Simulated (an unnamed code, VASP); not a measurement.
# KMnF3 in two plane-wave programs

Wanted: the spread between two codes on one cell, functional and k mesh. The cell is taken from a series of runs on this material, whose earlier steps may have relaxed, scaled, displaced or heated it; both programs get it as it stands.

Program: the unnamed code. Level of theory: plane waves, with VASP 6.6.1 beside it; PBEsol. Results are calculated unless marked as measured.

### 1. The structure

It takes space group Pm-3m (No. 221, cubic). The conventional cell has a = 4.189 Å, b = 4.189 Å, c = 4.189 Å, α = 90.00°, β = 90.00°, γ = 90.00°. Nearest to Mn lie 6 F at 2.09 Å. Nearest to K lie 12 F at 2.96 Å. F has 2 Mn at 2.09 Å and 4 K at 2.96 Å nearest. Farther neighbours and most contacts between anions are not listed.

### 2. The unnamed code: single point, PBEsol

The unnamed code runs on its PAW soft_1 files.

A single point takes one fixed geometry, so differences don't come from the geometry; what else differs is listed under the comparison.

Input file input.yaml:

```yaml
crystal:
  lattice:
    - [0.0, 4.1893, 4.1893]
    - [4.1893, 0.0, 4.1893]
    - [4.1893, 4.1893, 0.0]
  atoms:
    - { symbol: Mn, position: [0.0, 0.0, 0.0], spin: 4.0 }
    - { symbol: Mn, position: [0.5, 0.5, 0.5], spin: -4.0 }
    - { symbol: K, position: [0.25, 0.25, 0.25] }
    - { symbol: K, position: [0.75, 0.75, 0.75] }
    - { symbol: F, position: [0.75, 0.25, 0.25] }
    - { symbol: F, position: [0.25, 0.75, 0.25] }
    - { symbol: F, position: [0.25, 0.25, 0.75] }
    - { symbol: F, position: [0.25, 0.75, 0.75] }
    - { symbol: F, position: [0.75, 0.25, 0.75] }
    - { symbol: F, position: [0.75, 0.75, 0.25] }
magnetization:
  spin_polarized: true
kpoints:
  mp_grid: { grid: [5, 5, 5] }
  band_path:
    path:
      - [[0.0, 0.0, 0.0], [0.5, 0.0, 0.5], [0.5, 0.25, 0.75], [0.375, 0.375, 0.75], [0.0, 0.0, 0.0], [0.5, 0.5, 0.5], [0.625, 0.25, 0.625], [0.5, 0.25, 0.75], [0.5, 0.5, 0.5], [0.375, 0.375, 0.75]]
      - [[0.625, 0.25, 0.625], [0.5, 0.0, 0.5]]
    npoints: 6
scf:
  occupations: { method: gaussian, width: 0.02 }
  n_extra_bands: 14
hamiltonian:
  xc: pbesol
  pseudopotentials: { kind: paw, paw: { folder: soft_1 }, xc_functional: pbe }
output:
  optics:
    e_range: [0, 8]
    de: 0.025
    sigma: 0.1
    nscf_kmesh: { grid: [6, 6, 6] }
    kdotp_interpolation: "on"
    bands: { spectra_wanted_up_to: 8 }
  write_bands: true
```

Launch:

```bash
> dft run input.yaml --threads 4 --pin off --max-ram 16384MiB --backend cpu --events-out ev --progress --plain --runs-dir out
```

Numbers of over 12 decimals in the logs are rounded to 6 here.

Output:

```text
scf.n_extra_bands = 14 over 45 filled bands (N_el = 90.0): the run solves 59 bands
Engine: dft, aarch64-unknown-linux-gnu
Pseudopotentials: kind: paw
Pseudopotential: Mn, paw, valence charge 15, recommended cutoff 420 eV (normal), soft_1/Mn.paw
Pseudopotential: K, paw, valence charge 9, recommended cutoff 420 eV (normal), soft_1/K.paw
Pseudopotential: F, paw, valence charge 7, recommended cutoff 420 eV (normal), soft_1/F.paw
Functional definition: PBEsol
  exchange = pbesol_x
  correlation = pbesol_c
Crystal: 10 atoms, lattice volume = 147.046 Å³
Basis set: ecut = 420 eV, 2891 PW (Γ)
Bands: 59, of which v1, the nominal top of the filled ones, is band 45 counted from 1 (44 counted from 0)
Symmetry: 48 space group operations
Space group: Fm-3m (ITA 225), of the structure as read, at distance tolerance 5.3e-5 Å
Magnetic group: BNS 225.121 (UNI 1623), of the structure as read, at distance tolerance 5.3e-5 Å
k-points: 10 of 125
Non-local potential: Mn, projectors of the file, l = 0: 3, l = 1: 2, l = 2: 3, l = 3: 1
Non-local potential: K, projectors of the file, l = 0: 3, l = 1: 2, l = 2: 2
Non-local potential: F, projectors of the file, l = 0: 2, l = 1: 2, l = 2: 1
PAW form: soft (Blöchl's): semilocal exchange-correlation on the pseudo side does not see the compensation charge
PAW frozen core: Mn, regenerated for the run's functional, and the local potential with it (the file was generated under x = pbe(κ = 0.804, μ = 0.219515), c = pbe(β = 0.066725))
PAW frozen core: K, regenerated for the run's functional, and the local potential with it (the file was generated under x = pbe(κ = 0.804, μ = 0.219515), c = pbe(β = 0.066725))
PAW frozen core: F, regenerated for the run's functional, and the local potential with it (the file was generated under x = pbe(κ = 0.804, μ = 0.219515), c = pbe(β = 0.066725))
PAW one-centre angular grid: Mn, 590 points (default); XC on 64 Gauss nodes
PAW one-centre angular grid: K, 110 points (default); XC on 64 Gauss nodes
PAW one-centre angular grid: F, 110 points (default); XC on 64 Gauss nodes
Initial density: superposition of atomic densities (chi_scale 0.1, normalization cell, long waves kept (reshape's long-wave potential 0.00 eV rms))
Starting moments: Σ|m| = 8 μB on 2 of 10 sites
Starting magnetic order: antiferromagnet; a translation exchanges its spin sublattices: spin-degenerate at every k-point
Initial wavefunctions: pseudopotential atomic-orbital guess
Functional: x = pbesol(κ = 0.804, μ = 0.123457), c = pbesol(β = 0.046)
SCF iter   1: F=—  HF=-15597.210728 eV  |F-HF|=—  |Δ(HF+E_count)|=         —  Δρ=1.49e-1 (↑1.49e-1 ↓1.49e-1)  dr2=1.14e2  dr2_m=5.45e-1  M=0.000 μB ∫|m|=7.544 μB  β_m=0.30  ethr=3.10e-3  ⟨swp⟩=6.8  Hψ=2288  notcnv=0  defer=3
Mixer restart at iter 1: flushing history
preconditioner: auto → Resta (q_TF=auto, 2.514 Å⁻¹)  ε∞=5.4  [insulator: Δε(μ)=0.679 eV  Ē_g=12.226 eV  σ=0.020 eV  W_gap=1.00  n_scr=50 (ndim 8)  ℏωp=25.6 eV  f_vac=0.013  D(μ)=0.00/eV (n_scr^D=0)  ε∞_Penn≈5.4]
spin=Collinear: Resta preconditioning applied to the charge; magnetization (m = ρ↑ − ρ↓) channel mixes plain (no charge-response kernel on spin).
SCF iter   2: F=—  HF=-15583.213780 eV  |F-HF|=—  |Δ(HF+E_count)|=    1.40e1  Δρ=4.71e-2 (↑4.71e-2 ↓4.71e-2)  dr2=7.06e0  dr2_m=1.75e0  M=0.000 μB ∫|m|=9.119 μB  β_m=0.33  ethr=3.10e-3  ⟨swp⟩=4.0  Hψ=1464  notcnv=0  defer=86
SCF iter   3: F=—  HF=-15581.499838 eV  |F-HF|=—  |Δ(HF+E_count)|=    1.71e0  Δρ=2.80e-2 (↑2.80e-2 ↓2.80e-2)  dr2=2.20e0  dr2_m=6.78e-1  M=0.000 μB ∫|m|=9.267 μB  β_m=0.57  ethr=3.10e-3  ⟨swp⟩=2.1  Hψ=982  notcnv=0  defer=85
SCF iter   4: F=—  HF=-15580.543615 eV  |F-HF|=—  |Δ(HF+E_count)|=   9.56e-1  Δρ=6.37e-3 (↑6.37e-3 ↓6.37e-3)  dr2=1.45e-1  dr2_m=1.97e-3  M=0.000 μB ∫|m|=9.388 μB  β_m=0.77  ethr=2.44e-3  ⟨swp⟩=3.0  Hψ=1169  notcnv=0  defer=79
SCF iter   5: F=—  HF=-15580.613237 eV  |F-HF|=—  |Δ(HF+E_count)|=   6.96e-2  Δρ=3.41e-3 (↑3.41e-3 ↓3.41e-3)  dr2=3.83e-2  dr2_m=3.78e-3  M=0.000 μB ∫|m|=9.417 μB  β_m=0.79  ethr=1.61e-4  ⟨swp⟩=2.4  Hψ=1177  notcnv=0  defer=79
SCF iter   6: F=—  HF=-15580.607694 eV  |F-HF|=—  |Δ(HF+E_count)|=   5.54e-3  Δρ=6.92e-4 (↑6.92e-4 ↓6.92e-4)  dr2=3.34e-3  dr2_m=7.54e-6  M=0.000 μB ∫|m|=9.415 μB  β_m=0.76  ethr=4.26e-5  ⟨swp⟩=2.2  Hψ=1065  notcnv=0  defer=79
SCF iter   7: F=—  HF=-15580.607627 eV  |F-HF|=—  |Δ(HF+E_count)|=   6.65e-5  Δρ=2.93e-4 (↑2.93e-4 ↓2.93e-4)  dr2=4.84e-4  dr2_m=3.88e-5  M=0.000 μB ∫|m|=9.413 μB  β_m=0.88  ethr=3.72e-6  ⟨swp⟩=2.0  Hψ=1101  notcnv=0  defer=79
SCF iter   8: F=—  HF=-15580.607858 eV  |F-HF|=—  |Δ(HF+E_count)|=   2.31e-4  Δρ=6.67e-5 (↑6.67e-5 ↓6.67e-5)  dr2=5.09e-6  dr2_m=4.54e-6  M=0.000 μB ∫|m|=9.412 μB  β_m=0.90  ethr=5.38e-7  ⟨swp⟩=2.0  Hψ=954  notcnv=0  defer=79
SCF iter   9: F=—  HF=-15580.607861 eV  |F-HF|=—  |Δ(HF+E_count)|=   2.77e-6  Δρ=2.30e-5 (↑2.30e-5 ↓2.30e-5)  dr2=1.16e-6  dr2_m=4.68e-7  M=0.000 μB ∫|m|=9.412 μB  β_m=0.95  ethr=5.65e-9  ⟨swp⟩=2.0  Hψ=1040  notcnv=0  defer=79
SCF iter  10: F=—  HF=-15580.607861 eV  |F-HF|=—  |Δ(HF+E_count)|=   2.87e-7  Δρ=3.86e-6 (↑3.86e-6 ↓3.86e-6)  dr2=4.16e-8  dr2_m=1.35e-8  M=0.000 μB ∫|m|=9.412 μB  β_m=0.98  ethr=1.29e-9  ⟨swp⟩=2.0  Hψ=1022  notcnv=0  defer=79
SCF iter  11: F=—  HF=-15580.607861 eV  |F-HF|=—  |Δ(HF+E_count)|=   1.16e-8  Δρ=1.81e-6 (↑1.81e-6 ↓1.81e-6)  dr2=1.41e-8  dr2_m=3.27e-11  M=0.000 μB ∫|m|=9.412 μB  β_m=0.90  ethr=4.63e-11  ⟨swp⟩=2.6  Hψ=1057  notcnv=0  defer=79
SCF iter  12: F=—  HF=-15580.607861 eV  |F-HF|=—  |Δ(HF+E_count)|=  1.15e-10  Δρ=4.07e-7 (↑4.07e-7 ↓4.07e-7)  dr2=5.76e-10  dr2_m=3.52e-12  M=0.000 μB ∫|m|=9.412 μB  β_m=0.91  ethr=1.56e-11  ⟨swp⟩=2.1  Hψ=929  notcnv=0  defer=79
SCF iter  13: F=—  HF=-15580.607861 eV  |F-HF|=—  |Δ(HF+E_count)|=  7.22e-10  Δρ=6.43e-8 (↑6.43e-8 ↓6.43e-8)  dr2=2.57e-11  dr2_m=1.12e-13  M=0.000 μB ∫|m|=9.412 μB  β_m=0.96  ethr=1.00e-12  ⟨swp⟩=2.0  Hψ=880  notcnv=0  defer=79
SCF iter  14: F=-15580.607861 eV  HF=-15580.607861 eV  |F-HF|=1.46e-11  |Δ(HF+E_count)|=  1.11e-10  Δρ=2.04e-8 (↑2.04e-8 ↓2.04e-8)  dr2=2.88e-12  dr2_m=2.84e-14  M=0.000 μB ∫|m|=9.412 μB  ethr=1.00e-12  ⟨swp⟩=10.9  Hψ=2444  notcnv=0
SCF 1 converged in 14 iterations: F = -15580.607861 eV  dr2 = 2.88e-12
  greatest PAW one-centre occupation: 1.000 electrons in one spin orbital (limit 2), on the Mn atom at site 1 (counted from 0), in its partial waves of l = 1
NSCF: frozen V_eff on 62 k-points
NSCF: frozen V_eff on 16 k-points
output.optics: what the bands over the 71 summed would add to eps1, eps2 and the energy-loss function is held between a lower and an upper bound (13 Lanczos steps). eps1, eps2 and their loss function (loss_summed_bands) are given on every row as the summed bands alone make them. Along an axis, on a row where the two bounds hold the loss function to about 1 % of the greater of itself and 0.5 % of |1/eps|, its cell (loss_completed) is given, with the completed eps1 and eps2 that it is formed of (a cell that is left empty reads nan in the table and null in the record). The two bounds hold it so along every axis on all 321 rows up to 8.000 eV. [rest of the remark cut]
SCF converged after 14 iterations
Magnetization: 0.0000 μB (45.0000 up, 45.0000 down)
Absolute magnetization: 9.4188 μB (∫|ρ↑−ρ↓|, with the PAW one-centre terms)
Spin contamination: 4.8736 ħ² per cell (⟨S²⟩ above its minimum at these occupations)
Per-site moments (μB) at R_I (Å): [(4.085195, 0.864043), (-4.085195, 0.864043), (2.7900699547726985e-17, 1.221942), (-2.790069954772656e-17, 1.221942), (1.8536097748082403e-17, 0.864043), (-2.0128522332738178e-18, 0.864043), (9.028233018836812e-18, 0.864043), (-2.515185998279244e-17, 0.864043), (-4.602910001436147e-18, 0.864043), (-1.5643995253547067e-17, 0.864043)]
Free energy (F): -15580.607861 eV
Harris-Foulkes:  -15580.607861 eV  (|F-HF|=1.46e-11)
Internal energy: -15580.607861 eV  (E = F + TS)
E sigma→0 (E₀):  -15580.607861 eV
Fermi energy:    7.586760 eV
--- Per-component energies (eV) ---
  E_band       = -1046.563498
  E_kinetic    = 2316.992331
  E_local      = -10392.477786  (includes V_loc(G=0)·N_el)
  E_nonlocal   = 1500.861695
  E_hartree    = 3964.908989
  E_xc         = -933.139742
  E_vxc        = -1185.616455  (∫ρ·V_xc dr)
  E_paw        = -5323.188713  (= ΣΔE_a)
  E_vpaw       = -1216.145574  (= ΣTr[D̂ρ^β])
  E_aug_tail   = 0.004235  (compensation charges beyond the density's cutoff)
  E_ewald      = -6715.378599
  E_core_change = 0.809728  (= ΣΔE_core)
  E_smearing   = -0.000000  (= −TS)
  E_closure    = 0.000000  (closes the sum)
  Σ components = -15580.607861   (vs F -15580.607861, Δ=0.00e0)
--- Band table (eV; the first three rows and the last of 20) ---
  k-point 0 ↑: bands = [... 41 lower, 5.1008, 5.1008, 6.2782, 6.2782, 8.7397, 9.3139, 9.3139, 9.3139, ... 10 higher]
  k-point 1 ↑: bands = [... 41 lower, 5.1416, 5.1416, 6.3368, 6.3368, 9.2086, 9.3055, 9.3125, 9.3125, ... 10 higher]
  k-point 2 ↑: bands = [... 41 lower, 5.2010, 5.2010, 6.4333, 6.4333, 9.2947, 9.3091, 9.3091, 10.3378, ... 10 higher]
  k-point 9 ↓: bands = [... 41 lower, 5.2198, 5.2604, 6.2235, 6.3892, 9.3267, 9.3289, 9.3455, 9.9919, ... 10 higher]
```

Elapsed: 91 s, on 4 threads of Arm Neoverse V1, shared host; peak memory 1.7 GiB.

The column dr2 measures how far the density is from self-consistency, as an energy; F and HF (Harris–Foulkes) agree once it is small.

(Continued in part 2 of 2.)

[Lines on the potential files, build, host, timing and source positions are cut from VASP's logs without a mark.]

[Logs are printed without paths, hosts, clocks, repeated set-up lines and the standing remarks that a program may print on its own settings, such as how far it seeks lower states.]

[Hosts, paths, dates, database ids (printed as entryN), source tags and the programs' standing remarks are cut or masked in the printed files.]

[VASP runs that did not converge can be left out without a line of their own.]
